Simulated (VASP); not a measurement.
# SrPt2 (Fd-3m) in VASP: notebook, part 2 of 2

VASP 6.6.1. The steps go on from the part before.

### Step 3. Single point, PBEsol

The input, INCAR:

```
PREC = Accurate ; ENCUT = 520
EDIFF = 1E-6 ; ISMEAR = 1
SIGMA = 0.1 ; LREAL = F
LASPH = T ; NELM = 100
ALGO = Normal ; ISIF = 2
LWAVE = F ; LCHARG = F
GGA = PS ; NBANDS = 39
```

The input, KPOINTS:

```
regular mesh
0
Gamma
  6 6 6
```

The input, POSCAR:

```
SrPt2
1.0
    0.0000000000      3.9152741800      3.9152741800
    3.9152741800      0.0000000000      3.9152741800
    3.9152741800      3.9152741800      0.0000000000
Sr Pt
2 4
Direct
    0.7500000000      0.7500000000      0.7500000000
    0.5000000000      0.5000000000      0.5000000000
    0.1250000000      0.6250000000      0.1250000000
    0.1250000000      0.1250000000      0.6250000000
    0.6250000000      0.1250000000      0.1250000000
    0.1250000000      0.1250000000      0.1250000000
```

Potentials or basis: VASP PAW PBE potentials, release 64 (Sr_sv, Pt).

Started as:

```sh
cat potpaw_PBE.64/Sr_sv/POTCAR potpaw_PBE.64/Pt/POTCAR > POTCAR
mpirun -np 1 vasp_std > vasp.out
```

OUTCAR:

```text
PREC = Accurate
   ENCUT = 520
   EDIFF = 1E-6
   ISMEAR = 1
   LREAL = F
   LASPH = T
   NELM = 100
   ISIF = 2
   GGA = PS

 ion  position               nearest neighbor table
   1  0.750  0.750  0.750-   3 3.25   5 3.25   4 3.25   3 3.25   5 3.25   6 3.25   4 3.25   5 3.25
                             6 3.25   3 3.25   4 3.25   6 3.25   2 3.39   2 3.39   2 3.39   2 3.39
   2  0.500  0.500  0.500-   3 3.25   5 3.25   4 3.25   4 3.25   5 3.25   6 3.25   3 3.25   5 3.25
                             6 3.25   3 3.25   4 3.25   6 3.25   1 3.39   1 3.39   1 3.39   1 3.39
   3  0.125  0.625  0.125-   6 2.77   4 2.77   4 2.77   5 2.77   6 2.77   5 2.77   1 3.25   2 3.25
                             2 3.25   1 3.25   2 3.25   1 3.25
   4  0.125  0.125  0.625-   6 2.77   3 2.77   5 2.77   6 2.77   3 2.77   5 2.77   1 3.25   2 3.25
                             2 3.25   1 3.25   2 3.25   1 3.25
   5  0.625  0.125  0.125-   6 2.77   4 2.77   3 2.77   3 2.77   4 2.77   6 2.77   1 3.25   2 3.25
                             1 3.25   2 3.25   1 3.25   2 3.25
   6  0.125  0.125  0.125-   3 2.77   4 2.77   5 2.77   4 2.77   3 2.77   5 2.77   2 3.25   1 3.25
                             2 3.25   1 3.25   2 3.25   1 3.25

  LATTYP: Found a face centered cubic cell.
 ALAT       =     7.8305483600

  Lattice vectors:

 A1 = (   0.0000000000,   3.9152741800,   3.9152741800)
 A2 = (   3.9152741800,   0.0000000000,   3.9152741800)
 A3 = (   3.9152741800,   3.9152741800,   0.0000000000)

Analysis of symmetry for initial positions (statically):
=====================================================================
 Subroutine PRICEL returns:
 Original cell was already a primitive cell.

 Routine SETGRP: Setting up the symmetry group for a
 face centered cubic supercell.

 Subroutine GETGRP returns: Found 48 space group operations
 (whereof 24 operations were pure point group operations)
 out of a pool of 48 trial point group operations.

The static configuration has the point symmetry T_d .
 The point group associated with its full space group is O_h .

Analysis of symmetry for dynamics (positions and initial velocities):
=====================================================================
 Subroutine PRICEL returns:
 Original cell was already a primitive cell.

 Routine SETGRP: Setting up the symmetry group for a
 face centered cubic supercell.

 Subroutine GETGRP returns: Found 48 space group operations
 (whereof 24 operations were pure point group operations)
 out of a pool of 48 trial point group operations.

The dynamic configuration has the point symmetry T_d .
 The point group associated with its full space group is O_h .

 Subroutine INISYM returns: Found 48 space group operations
 (whereof 24 operations are pure point group operations),
 and found     1 'primitive' translations

----------------------------------------------------------------------------------------

                                     Primitive cell

  volume of cell :     120.0374

  direct lattice vectors                    reciprocal lattice vectors
     0.000000000  3.915274180  3.915274180    -0.127704977  0.127704977  0.127704977
     3.915274180  0.000000000  3.915274180     0.127704977 -0.127704977  0.127704977
[... 51 lines left out ...]
  0.166667  0.000000  0.000000      8.000000
  0.333333  0.000000  0.000000      8.000000
  0.500000  0.000000  0.000000      4.000000
  0.166667  0.166667  0.000000      6.000000
  0.333333  0.166667  0.000000     24.000000
[... 8 lines left out ...]
 -0.333333  0.333333  0.166667     24.000000
 -0.333333  0.500000  0.166667     12.000000
   k-points           NKPTS =     16   k-points in BZ     NKDIM =     16   number of bands    NBANDS=     39
   number of dos      NEDOS =    301   number of ions     NIONS =      6
   total plane-waves  NPLWV =  74088
   dimension x,y,z NGX =    42 NGY =   42 NGZ =   42
   dimension x,y,z NGXF=    84 NGYF=   84 NGZF=   84
   ions per type =               2   4
   NGX,Y,Z   is equivalent  to a cutoff of  12.61, 12.61, 12.61 a.u.
   NGXF,Y,Z  is equivalent  to a cutoff of  25.22, 25.22, 25.22 a.u.
 SYSTEM =  unknown system
   PREC   = accura    normal or accurate (medium, high low for compatibility)
   ISTART =      0    job   : 0-new  1-cont  2-samecut
   ICHARG =      2    charge: 1-file 2-atom 10-const
   ISPIN  =      1    spin polarized calculation?
   LNONCOLLINEAR =      F non collinear calculations
   LSORBIT =      F    spin-orbit coupling
   LASPH  =      T    aspherical Exc in radial PAW
   ENCUT  =  520.0 eV  38.22 Ry    6.18 a.u.  10.30 10.30 10.30*2*pi/ulx,y,z
   NELM   =    100;   NELMIN=  2; NELMDL= -5     # of ELM steps
   EDIFF  = 0.1E-05   stopping-criterion for ELM
   LREAL  =      F    real-space projection
   EDIFFG = 0.1E-04   stopping-criterion for IOM
   NSW    =      0    number of steps for IOM
   IBRION =     -1    ionic relax: 0-MD 1-quasi-New 2-CG
   NFREE  =      0    steps in history (QN), initial steepest desc. (CG)
   ISIF   =      2    stress and relaxation
   ISYM   =      2    0-nonsym 1-usesym 2-fastsym
   POTIM  = 0.5000    time-step for ionic-motion
   TEBEG  =    0.0;   TEEND  =   0.0 temperature during run
   PSTRESS=    0.0 pullay stress
   NELECT =      60.0000    total number of electrons
   NUPDOWN=      -1.0000    fix difference up-down
   EMIN   =  10.00;   EMAX   =-10.00  energy-range for DOS
   EFERMI =   0.00;   METHOD = LEGACY
   ISMEAR =     1;   SIGMA  =   0.10  broadening in eV -4-tet -1-fermi 0-gaus
   EFERMI_NEDOS =   21; number of points for ismear=-14 and -15
   IALGO  =     38    algorithm
   IMIX   =      4    mixing-type and parameters
     AMIX     =   0.40;   BMIX     =  1.00
     AMIX_MAG =   1.60;   BMIX_MAG =  1.00
  volume/ion in A,a.u.               =      20.01       135.01
  Fermi-wavevector in a.u.,A,eV,Ry     =   1.299231  2.455191 22.966653  1.688001
  Thomas-Fermi vector in A             =   2.430508
   LORBIT       =      0    0 simple, 1 ext, 2 COOP (PROOUT), +10 PAW based schemes
   GGA     = PS    functional components
   LHFCALC =     F    Hartree Fock is set to
   AEXX    =    0.0000 exact exchange contribution
   IVDW    =     0    specifies the selected vdW correction
   LEPSILON=     F    determine dielectric tensor
   LRPA    =     F    only Hartree local field effects (RPA)
 non-spin polarized calculation
 Methfessel and Paxton  Order N= 1 SIGMA  =   0.10
  energy-cutoff  :      520.00
  volume of cell :      120.04
 maximum number of plane-waves:      3250
 NGX is ok and might be reduce to    42
   NGX = 21   NGY = 21   NGZ = 21

 number of electron      59.9999995 magnetization

 Free energy of the ion-electron system (eV)
  ---------------------------------------------------
  ext. energy  EPLUGINS =         0.00000000
  ---------------------------------------------------
  free energy    TOTEN  =       -36.47514275 eV

  energy without entropy =      -36.47155892  energy(sigma->0) =      -36.47394814

 E-fermi :   7.0637     XC(G=0): -11.6647

 val. band max:        7.0621809185   @ k =  -0.1667   0.1667   0.0000
 cond. band min:       7.0934151159   @ k =   0.5000   0.3333   0.1667
 fundamental gap:      0.0312341975
 Fermi energy:         7.0637060326

 k-point     1 :       0.0000    0.0000    0.0000
  band No.  band energies     occupation
      1     -27.8566      2.00000
      2     -27.6827      2.00000
      3     -10.1837      2.00000
      4     -10.1837      2.00000
      5     -10.1837      2.00000
      6      -9.7215      2.00000
[... 661 lines left out ...]
     38      11.4363      0.00000
     39      12.8392      0.00000

------------------------ aborting loop because EDIFF is reached ----------------------------------------

  FORCE on cell =-STRESS in cart. coord.  units (eV):
  Direction    XX          YY          ZZ          XY          YZ          ZX
  --------------------------------------------------------------------------------------
  -------------------------------------------------------------------------------------
  Total       -2.6500702     -2.6500702     -2.6500702      0.0000000     -0.0000000      0.0000000
  in kB      -35.3713325    -35.3713325    -35.3713325      0.0000000     -0.0000000      0.0000000
  external PRESSURE =     -35.3713325 kB  Pullay stress =       0.0000000 kB

 VOLUME and BASIS-vectors are now :
 -----------------------------------------------------------------------------
  energy-cutoff  :      520.00
  volume of cell :      120.04
      direct lattice vectors                 reciprocal lattice vectors
     0.000000000  3.915274180  3.915274180    -0.127704977  0.127704977  0.127704977
     3.915274180  0.000000000  3.915274180     0.127704977 -0.127704977  0.127704977
     3.915274180  3.915274180  0.000000000     0.127704977  0.127704977 -0.127704977

 POSITION                                       TOTAL-FORCE (eV/Angst)
 -----------------------------------------------------------------------------------
      5.87291      5.87291      5.87291        -0.000000     -0.000000     -0.000000
      3.91527      3.91527      3.91527         0.000000      0.000000      0.000000
      2.93646      0.97882      2.93646         0.000000     -0.000000      0.000000
      2.93646      2.93646      0.97882         0.000000     -0.000000      0.000000
      0.97882      2.93646      2.93646         0.000000     -0.000000      0.000000
      0.97882      0.97882      0.97882         0.000000     -0.000000      0.000000
 -----------------------------------------------------------------------------------
    total drift:                               -0.000000     -0.000000      0.000000

  FREE ENERGIE OF THE ION-ELECTRON SYSTEM (eV)
  ---------------------------------------------------
  free  energy   TOTEN  =       -36.4751427485 eV

  energy  without entropy=      -36.4715589221  energy(sigma->0) =      -36.47394814
```

Run time: 76 s. Hardware: 1 thread of Intel Xeon Platinum 8259CL at 2.50GHz (Skylake/Cascade Lake), shared host; peak memory 0.28 GiB.

What came out:

- Free energy: -36.4751 eV
- Pressure: -3.5 GPa
- Band gap on the k mesh: zero (bands 30 and 31 overlap by 0.75 eV)

Levels at points of the mesh, in eV from the Fermi level:
```tsv
k point	band 26	band 27	band 28	band 29	band 30	band 31	band 32	band 33	band 34	band 35
(0.00, 0.00, 0.00)	-1.42	0.26	0.26	0.58	0.58	0.58	0.68	0.68	0.68	0.69
(0.50, 0.00, 0.00)	-1.59	-1.59	-1.25	-1.25	0.58	1.05	1.79	1.79	2.44	2.44
(0.50, 0.50, 0.00)	-2.54	-1.47	-1.47	-1.38	-1.38	0.86	0.86	2.36	2.36	3.59
```

Caveat: the cell stands under tension; the PAW data sets were made with another functional, which shifts forces and pressure a little; spin-orbit coupling is left out, which moves the levels of the heavy elements.

The gap in the log of VASP goes by the Fermi energy; the results here count the filled bands.